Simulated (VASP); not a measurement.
## NiTeSe under changes of volume

One of the cells (21.006 Å³/atom); the others are scaled copies at fixed shape and fractional positions:

```xyz
3
Lattice="3.7441 0.0000 0.0000 -1.8720 3.2424 0.0000 0.0000 0.0000 5.1909" Properties=species:S:1:pos:R:3 pbc="T T T"
Te    1.8720    1.0808    3.8896
Se    0.0000    2.1616    1.2345
Ni    0.0000    0.0000    0.0668
```

The cell comes from a database or a generator and needn't be the stable form of this composition.

- Program: VASP 6.6.1
- Functional: PBE
- Potentials or basis: VASP PAW PBE potentials, release 64 (Te, Se, Ni)
- Cutoff: 520 eV
- k mesh: 8 × 8 × 5
- Occupations: fermi-dirac, width 0.05 eV
- Spin: collinear spin, ferromagnetic start
- Starting moments: [0.0, 0.0, 1.0] μB

```csv
volume (Å³/atom),energy over the lowest point (meV/atom),pressure (GPa),largest force (eV/Å)
19.358,37.11,8.1,0.747
19.770,19.50,5.6,0.537
20.182,7.85,3.4,0.345
21.006,0.00,-0.3,0.052
21.418,?,?,?
21.829,9.19,-3.3,0.273
```

Problem. What does the run at 21.418 Å³/atom give?

Solution. Energy over the lowest point 2.70 meV/atom; pressure -1.8 GPa; largest force 0.163 eV/Å.

Worked out: A Birch-Murnaghan fit of order 3 (a polynomial in V^(-2/3)) to the other rows has its minimum at 20.94 Å³/atom with B0 = V·E''(V) = 85 GPa and B' = 4.7 at fixed shape and positions, which overstates the stiffness. It gives 2.70 meV/atom at 21.418 Å³/atom, against the run's 2.70, and -dE/dV = -1.8 GPa, against -1.8.

Energies are extrapolated to zero smearing.

Run times: 6 timed runs behind this (PBE equation of state; inputs of 3 atoms) needed 1.8 to 2.3 min of wall time each (median 2 min), on one MPI rank of Intel Xeon Platinum 8488C (Sapphire Rapids). Launch command: `mpirun -np 1 vasp_std > vasp.out`. The hosts were shared, so the times are rough.
